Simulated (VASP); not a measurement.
A run of VASP 6.6.1 is set up as follows.

INCAR

```
SYSTEM = LaAu2
ALGO = Normal ; EDIFF = 1E-6
ENCUT = 500 ; GGA = PS
GGA_COMPAT = .FALSE. ; ISIF = 2
ISMEAR = 0 ; LASPH = .TRUE.
LCHARG = .FALSE. ; LMAXMIX = 6
LREAL = .FALSE. ; LWAVE = .FALSE.
NBANDS = 42 ; NELM = 200
PREC = Accurate ; SIGMA = 0.05
```

The input KPOINTS:

```
k-points
0
G
  8 8 8
  0 0 0
```

POSCAR

```
LaAu2
1.0
   -2.3510073031      3.5476101114      4.1214400653
    2.3510073031     -3.5476101114      4.1214400653
    2.3510073031      3.5476101114     -4.1214400653
Au La
4 2
Direct
    0.3702715693      0.8358173804      0.5344541890
    0.6297284307      0.1641826196      0.4655458110
    0.1986368086      0.1641826196      0.0344541890
    0.8013631914      0.8358173804      0.9655458110
    0.2169502023      0.4669502023      0.7500000000
    0.7830497977      0.5330497977      0.2500000000
```

Potentials or basis: VASP PAW PBE potentials, release 64 (Au, La).

Launch:

```sh
$ cat potpaw_PBE.64/Au/POTCAR potpaw_PBE.64/La/POTCAR > POTCAR
$ mpirun -np 1 vasp_std > vasp.out
```

(1) Predict the band gap on the k mesh.

(2) Predict the pressure.

## Answers

(1) zero (bands 33 and 34 overlap by 1.11 eV).

(2) -0.2 GPa.

Caveat: the PAW data sets were made with another functional, which shifts forces and pressure a little; spin-orbit coupling is left out, which moves the levels of the heavy elements.

The PBEsol single point behind this (6 atoms in its input) took 30 min of wall time on one MPI rank of Intel Xeon 8259CL. The host was shared with other jobs, which can slow a run.
